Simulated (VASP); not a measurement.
# Adsorption of SO2 on the (1 1 1) face of CuI, part 3 of 10

Wanted: the adsorption energy and geometry of SO2 on the (1 1 1) face of CuI. The molecule starts over a top site, tilted. The start is a cell from a database of measured crystal structures.

VASP 6.6.1, plane waves and PAW; the level of theory is named at each step.

So far. Step 2 (Relaxing the slab): The run ended after 13 ionic steps, 0.232 eV below its first step, once the forces on the free atoms met EDIFFG = -0.03. Step 3 (Potential and states of the slab): The vacuum level lies 4.78 eV above the highest filled level at the upper face; the two faces differ by 1.70 eV, the step that the slab's dipole of 0.598 e·Å makes.

The database entry behind the starting cell differs from later determinations by our own check (about 0.15 % long (mineral sample)), so it need not match the best structure at ambient conditions.

## Step 4: The free molecule

This step: RPBE; plane waves and PAW (O, S) (VASP 6.6.1).

System of this step: SO2. The cell holds 3 atoms: 2 O and 1 S. Cell: a = 12.000 Å, b = 13.500 Å, c = 14.000 Å, α = 90.0°, β = 90.0°, γ = 90.0°. Vacuum lies along a, b and c.

The adsorption energy needs the molecule on its own, relaxed in a large box with the same cutoff and functional.

INCAR reads:

```
SYSTEM = SO2
PREC = Normal
ENCUT = 400
EDIFF = 1E-05
NELM = 120
ISMEAR = 0
SIGMA = 0.01
LREAL = Auto
ALGO = Fast
GGA = RP
NBANDS = 15
LORBIT = 11
LWAVE = .FALSE.
LCHARG = .FALSE.
NCORE = 4
IBRION = 2
NSW = 40
ISIF = 2
EDIFFG = -0.03
POTIM = 0.4
MAXMIX = 40
ISYM = 0
```

POSCAR reads:

```
SO2
1.0
   12.0000000000      0.0000000000      0.0000000000
    0.0000000000     13.5000000000      0.0000000000
    0.0000000000      0.0000000000     14.0000000000
O S
2 1
Direct
    0.5221488800      0.4355087200      0.5509285800
    0.4716720000      0.5644912800      0.4490714200
    0.5283280000      0.4800978400      0.4651285700
```

KPOINTS reads:

```
Automatic mesh
0
Gamma
1 1 1
0 0 0
```

Potentials, in the order of the species: O and S (PBE family, release 64).

On the command line:

```console
$ mpirun -np 4 vasp_gam
```

Log:

```text
[banner, memory and clock lines left out]
running    4 mpi-ranks, on    1 nodes
 distrk:  each k-point on    4 cores,    1 groups
 distr:  one band on    4 cores,    1 groups

 POSCAR found type information on POSCAR O S
 POSCAR found :  2 types and       3 ions
|                                                                             |
|               ----> ADVICE to this user running VASP <----                  |
|                                                                             |
|     You have a (more or less) 'small supercell' and for smaller cells       |
|     it is recommended to use the reciprocal-space projection scheme!        |
|     The real-space optimization is not efficient for small cells and it     |
|     is also less accurate ...                                               |
|     Therefore, set LREAL=.FALSE. in the INCAR file.                         |
|                                                                             |

 [... a notice as in an earlier step ...]

 LDA part: xc-table for (Slater+PW92), standard interpolation
 POSCAR, INCAR and KPOINTS ok, starting setup
 FFT: planning ... GRIDC
 FFT: planning ... GRID_SOFT
 FFT: planning ... GRID
 WAVECAR not read
 entering main loop
       N       E                     dE             d eps       ncg     rms          rms(c)
DAV:   1     0.162503286441E+03    0.16250E+03   -0.44169E+03    46   0.528E+02
DAV:   2     0.624639789697E+02   -0.10004E+03   -0.89923E+02    44   0.128E+02
DAV:   3    -0.952698187486E+01   -0.71991E+02   -0.71049E+02    44   0.908E+01
DAV:   4    -0.187706093306E+02   -0.92436E+01   -0.92290E+01    30   0.482E+01
DAV:   5    -0.188565369956E+02   -0.85928E-01   -0.85893E-01    44   0.532E+00    0.486E+01
RMM:   6    -0.157244155444E+02    0.31321E+01   -0.10722E+01    30   0.208E+01    0.266E+01
RMM:   7    -0.157192810568E+02    0.51345E-02   -0.15030E+00    30   0.713E+00    0.345E+00
RMM:   8    -0.157048927338E+02    0.14388E-01   -0.17442E-01    31   0.267E+00    0.558E-01
RMM:   9    -0.157078072706E+02   -0.29145E-02   -0.43889E-02    30   0.142E+00    0.274E-01
RMM:  10    -0.157132312958E+02   -0.54240E-02   -0.15287E-02    32   0.635E-01    0.113E-01
RMM:  11    -0.157155052423E+02   -0.22739E-02   -0.15634E-03    31   0.252E-01    0.579E-02
RMM:  12    -0.157187224355E+02   -0.32172E-02   -0.93723E-04    30   0.197E-01    0.589E-02
RMM:  13    -0.157190621288E+02   -0.33969E-03   -0.25426E-04    32   0.796E-02    0.225E-02
RMM:  14    -0.157218207066E+02   -0.27586E-02   -0.89911E-04    30   0.131E-01    0.432E-02
RMM:  15    -0.157218916569E+02   -0.70950E-04   -0.19627E-04    29   0.543E-02    0.184E-02
RMM:  16    -0.157220888494E+02   -0.19719E-03   -0.52303E-05    29   0.449E-02    0.327E-02
RMM:  17    -0.157223441703E+02   -0.25532E-03   -0.23986E-05    22   0.247E-02    0.107E-02
RMM:  18    -0.157223962521E+02   -0.52082E-04   -0.87375E-06    22   0.130E-02    0.404E-03
RMM:  19    -0.157224534991E+02   -0.57247E-04   -0.53695E-06    21   0.110E-02    0.183E-03
RMM:  20    -0.157224658096E+02   -0.12310E-04   -0.16481E-06    17   0.659E-03    0.373E-03
RMM:  21    -0.157224800891E+02   -0.14280E-04   -0.66924E-07    15   0.510E-03    0.505E-03
RMM:  22    -0.157224833784E+02   -0.32893E-05   -0.26551E-07    13   0.432E-03
   1 F= -.15722483E+02 E0= -.15722483E+02  d E =-.157225E+02
 curvature:   0.00 expect dE= 0.000E+00 dE for cont linesearch  0.000E+00
 trial: gam= 0.00000 g(F)=  0.750E+01 g(S)=  0.000E+00 ort = 0.000E+00 (trialstep = 0.100E+01)
 search vector abs. value=  0.750E+01
 bond charge predicted
       N       E                     dE             d eps       ncg     rms          rms(c)
DAV:   1    -0.866837891613E+01    0.70541E+01   -0.11797E+03    30   0.257E+02    0.294E+01
RMM:   2    -0.222181814308E+02   -0.13550E+02   -0.54697E+01    30   0.503E+01    0.469E+01
RMM:   3    -0.133963128552E+02    0.88219E+01   -0.28001E+01    30   0.356E+01    0.259E+01
RMM:   4    -0.150013397174E+02   -0.16050E+01   -0.20781E+01    30   0.282E+01    0.156E+01
RMM:   5    -0.149728438444E+02    0.28496E-01   -0.33501E+00    33   0.103E+01    0.156E+01
RMM:   6    -0.146093819724E+02    0.36346E+00   -0.35860E-01    33   0.344E+00    0.161E+01
RMM:   7    -0.132628140988E+02    0.13466E+01   -0.87474E-01    30   0.519E+00    0.145E+01
RMM:   8    -0.130183237589E+02    0.24449E+00   -0.62453E+00    35   0.116E+01    0.881E+00
RMM:   9    -0.127381952716E+02    0.28013E+00   -0.21536E-01    30   0.347E+00    0.805E+00
RMM:  10    -0.130783868034E+02   -0.34019E+00   -0.29824E+00    35   0.889E+00    0.718E+00
RMM:  11    -0.143106700361E+02   -0.12323E+01   -0.11838E+00    33   0.591E+00    0.103E+01
RMM:  12    -0.135791345093E+02    0.73154E+00   -0.18575E-01    30   0.284E+00    0.815E+00
RMM:  13    -0.131570238722E+02    0.42211E+00   -0.18713E-01    30   0.239E+00    0.625E+00
RMM:  14    -0.127147157879E+02    0.44231E+00   -0.37483E-01    32   0.310E+00    0.328E+00
RMM:  15    -0.125984793717E+02    0.11624E+00   -0.15713E-01    30   0.211E+00    0.153E+00
RMM:  16    -0.125775464850E+02    0.20933E-01   -0.88055E-02    34   0.144E+00    0.540E-01
RMM:  17    -0.125783814748E+02   -0.83499E-03   -0.12160E-02    31   0.590E-01    0.205E-01
RMM:  18    -0.125815250511E+02   -0.31436E-02   -0.33612E-03    30   0.380E-01    0.339E-01
RMM:  19    -0.125808533709E+02    0.67168E-03   -0.31160E-03    30   0.295E-01    0.199E-01
RMM:  20    -0.125813347047E+02   -0.48133E-03   -0.34924E-04    30   0.127E-01    0.999E-02
RMM:  21    -0.125817741331E+02   -0.43943E-03   -0.24000E-04    29   0.847E-02    0.601E-02
RMM:  22    -0.125818391059E+02   -0.64973E-04   -0.64369E-05    28   0.383E-02    0.576E-02
RMM:  23    -0.125820238180E+02   -0.18471E-03   -0.21691E-04    30   0.818E-02    0.447E-02
RMM:  24    -0.125820250805E+02   -0.12625E-05   -0.20776E-05    24   0.307E-02
   2 F= -.12582025E+02 E0= -.12582025E+02  d E =0.314046E+01
[... from here on, the cycles between the ionic steps are left out ...]
   3 F= -.15613084E+02 E0= -.15613084E+02  d E =0.109399E+00
   4 F= -.16379014E+02 E0= -.16379014E+02  d E =-.656531E+00
   5 F= -.16470644E+02 E0= -.16470644E+02  d E =-.748161E+00
   6 F= -.16475745E+02 E0= -.16475745E+02  d E =-.753262E+00
   7 F= -.16475832E+02 E0= -.16475832E+02  d E =-.753348E+00
   8 F= -.16494947E+02 E0= -.16494947E+02  d E =-.191149E-01
   9 F= -.16498594E+02 E0= -.16498594E+02  d E =-.227623E-01
  10 F= -.16497091E+02 E0= -.16497091E+02  d E =0.150342E-02
  11 F= -.16499000E+02 E0= -.16499000E+02  d E =-.406182E-03
  12 F= -.16499000E+02 E0= -.16499000E+02  d E =-.405681E-03
  13 F= -.16498905E+02 E0= -.16498905E+02  d E =0.942575E-04
 trial-energy change:    0.000094  1 .order    0.000088   -0.000093    0.000270
 step:   0.2115(harm=  0.2115)  dis= 0.00028  next Energy=   -16.499012 (dE=-0.120E-04)
 bond charge predicted
       N       E                     dE             d eps       ncg     rms          rms(c)
DAV:   1    -0.164989963457E+02   -0.93253E-04   -0.81074E-03    37   0.744E-01    0.177E-01
RMM:   2    -0.164990064336E+02   -0.10088E-04   -0.22346E-04    30   0.122E-01    0.144E-02
RMM:   3    -0.164990087696E+02   -0.23360E-05   -0.29247E-05    24   0.437E-02
  14 F= -.16499009E+02 E0= -.16499009E+02  d E =-.910993E-05
 curvature:  -0.12 expect dE=-0.133E-05 dE for cont linesearch -0.399E-06
 trial: gam=-0.11026 g(F)=  0.112E-04 g(S)=  0.000E+00 ort = 0.207E-04 (trialstep = 0.702E+00)
 search vector abs. value=  0.815E-05
 reached required accuracy - stopping structural energy minimisation
```

Wall time 89 s (4 MPI ranks of Intel Xeon Platinum 8259CL at 2.50GHz (Skylake/Cascade Lake), shared host); peak memory 1.1 GiB; 5.8 min of CPU time.

OUTCAR, selected parts (step 4):

```text
 Found      1 irreducible k-points:

   k-points           NKPTS =      1   k-points in BZ     NKDIM =      1   number of bands    NBANDS=     15

   dimension x,y,z NGX =    60 NGY =   70 NGZ =   70
   dimension x,y,z NGXF=   120 NGYF=  140 NGZF=  140

   ENCUT  =  400.0 eV  29.40 Ry    5.42 a.u.  19.57 22.02 22.83*2*pi/ulx,y,z

   NELECT =      18.0000    total number of electrons

 E-fermi :  -7.7853

 k-point     1 :       0.0000    0.0000    0.0000
  band No.  band energies     occupation
    ...
      5     -11.8711      2.00000
      6     -11.8302      2.00000
      7      -9.1649      2.00000
      8      -8.4974      2.00000
      9      -7.8920      2.00000
     10      -4.3983      0.00000
     11      -0.6330      0.00000
     12      -0.1093      0.00000
     13       0.1285      0.00000
     14       0.4548      0.00000
    ...

  Total       -1.2537325     -1.2327502     -1.2664775      0.0096653     -0.0627910      0.0596304
  in kB       -0.8856710     -0.8708485     -0.8946744      0.0068278     -0.0443573      0.0421246
  external PRESSURE =      -0.8837313 kB  Pullay stress =       0.0000000 kB

  energy-cutoff  :      400.00
  volume of cell :     2268.00
      direct lattice vectors                 reciprocal lattice vectors
    12.000000000  0.000000000  0.000000000     0.083333333  0.000000000  0.000000000
     0.000000000 13.500000000  0.000000000     0.000000000  0.074074074  0.000000000
     0.000000000  0.000000000 14.000000000     0.000000000  0.000000000  0.071428571

 POSITION                                       TOTAL-FORCE (eV/Angst)
 -----------------------------------------------------------------------------------
      6.27748      5.82176      7.78179         0.006925     -0.000750     -0.003076
      5.62577      7.69450      6.24757        -0.001909      0.003706     -0.007820
      6.36253      6.46506      6.48244        -0.005016     -0.002956      0.010896
 -----------------------------------------------------------------------------------
    total drift:                               -0.008629     -0.003649      0.002663

  FREE ENERGIE OF THE ION-ELECTRON SYSTEM (eV)
  ---------------------------------------------------
  free  energy   TOTEN  =       -16.4990087696 eV

  energy  without entropy=      -16.4990087696  energy(sigma->0) =      -16.49900877

 total charge
# of ion       s       p       d       tot
------------------------------------------
    1        1.641   3.464   0.000   5.105
    2        1.641   3.464   0.000   5.105
    3        1.380   2.213   0.000   3.593
--------------------------------------------------
tot          4.662   9.141   0.000  13.803

[... 1 part as in an earlier step ...]

[... 3 further parts left out ...]
```

CONTCAR:

```
SO2
   1.00000000000000
    12.0000000000000000    0.0000000000000000    0.0000000000000000
     0.0000000000000000   13.5000000000000000    0.0000000000000000
     0.0000000000000000    0.0000000000000000   14.0000000000000000
  O               S
     2     1
Direct
     0.5231236752557733    0.4312414955236967    0.5558422064859089
     0.4688140870158368    0.5699630652946163    0.4462549539319486
     0.5302111177283930    0.4788932791816863    0.4630314095821400
```

Relaxation path:

```tsv
step	energy less that of the first step (eV)	largest force (eV/Å)
1	0.0000	8.1519
2	3.1405	9.1849
3	0.1094	6.6007
4	-0.6565	2.9375
5	-0.7482	0.9039
6	-0.7533	0.6297
7	-0.7533	0.5538
8	-0.7725	0.2895
9	-0.7761	0.1787
10	-0.7746	0.4281
11	-0.7765	0.0386
12	-0.7765	0.0422
13	-0.7764	0.1193
14	-0.7765	0.0124
```

The atoms that moved most (Å):

```tsv
atom	dx	dy	dz	length
O1	0.012	-0.058	0.069	0.090
O2	-0.034	0.074	-0.039	0.090
S3	0.023	-0.016	-0.029	0.040
```

The relaxed structure:

```cif
data_structure
_symmetry_space_group_name_H-M 'P 1'
_symmetry_Int_Tables_number 1
_cell_length_a 12.0000
_cell_length_b 13.5000
_cell_length_c 14.0000
_cell_angle_alpha 90.000
_cell_angle_beta 90.000
_cell_angle_gamma 90.000
_cell_volume 2268.00
loop_
_atom_site_label
_atom_site_type_symbol
_atom_site_fract_x
_atom_site_fract_y
_atom_site_fract_z
_atom_site_occupancy
O1 O 0.52312 0.43124 0.55584 1
O2 O 0.46881 0.56996 0.44625 1
S3 S 0.53021 0.47889 0.46303 1
```

This step gave:

```yaml
electronic_cycles: 157
electrons: 18
free_energy_toten: -16.50 eV
gap_between_the_highest_filled_and_lowest_empty_level: 3.494 eV
```

The run ended after 14 ionic steps, 0.777 eV below its first step, once the forces on the free atoms met EDIFFG = -0.03.

Energy at zero smearing: -16.49901 eV.

(Continued in part 4 of 10.)

[Lines on the potential files, build, host, timing and source positions are cut from VASP's logs without a mark.]

[Logs are printed without paths, hosts, clocks, repeated set-up lines and the standing remarks that a program may print on its own settings, such as how far it seeks lower states.]

[Hosts, paths, dates, database ids (printed as entryN), source tags and the programs' standing remarks are cut or masked in the printed files.]

[Runs that stopped without an error message from VASP are left out.]

[In band tables of VASP the shares of atoms and orbitals are scaled to a sum of 1 inside the atoms' spheres.]
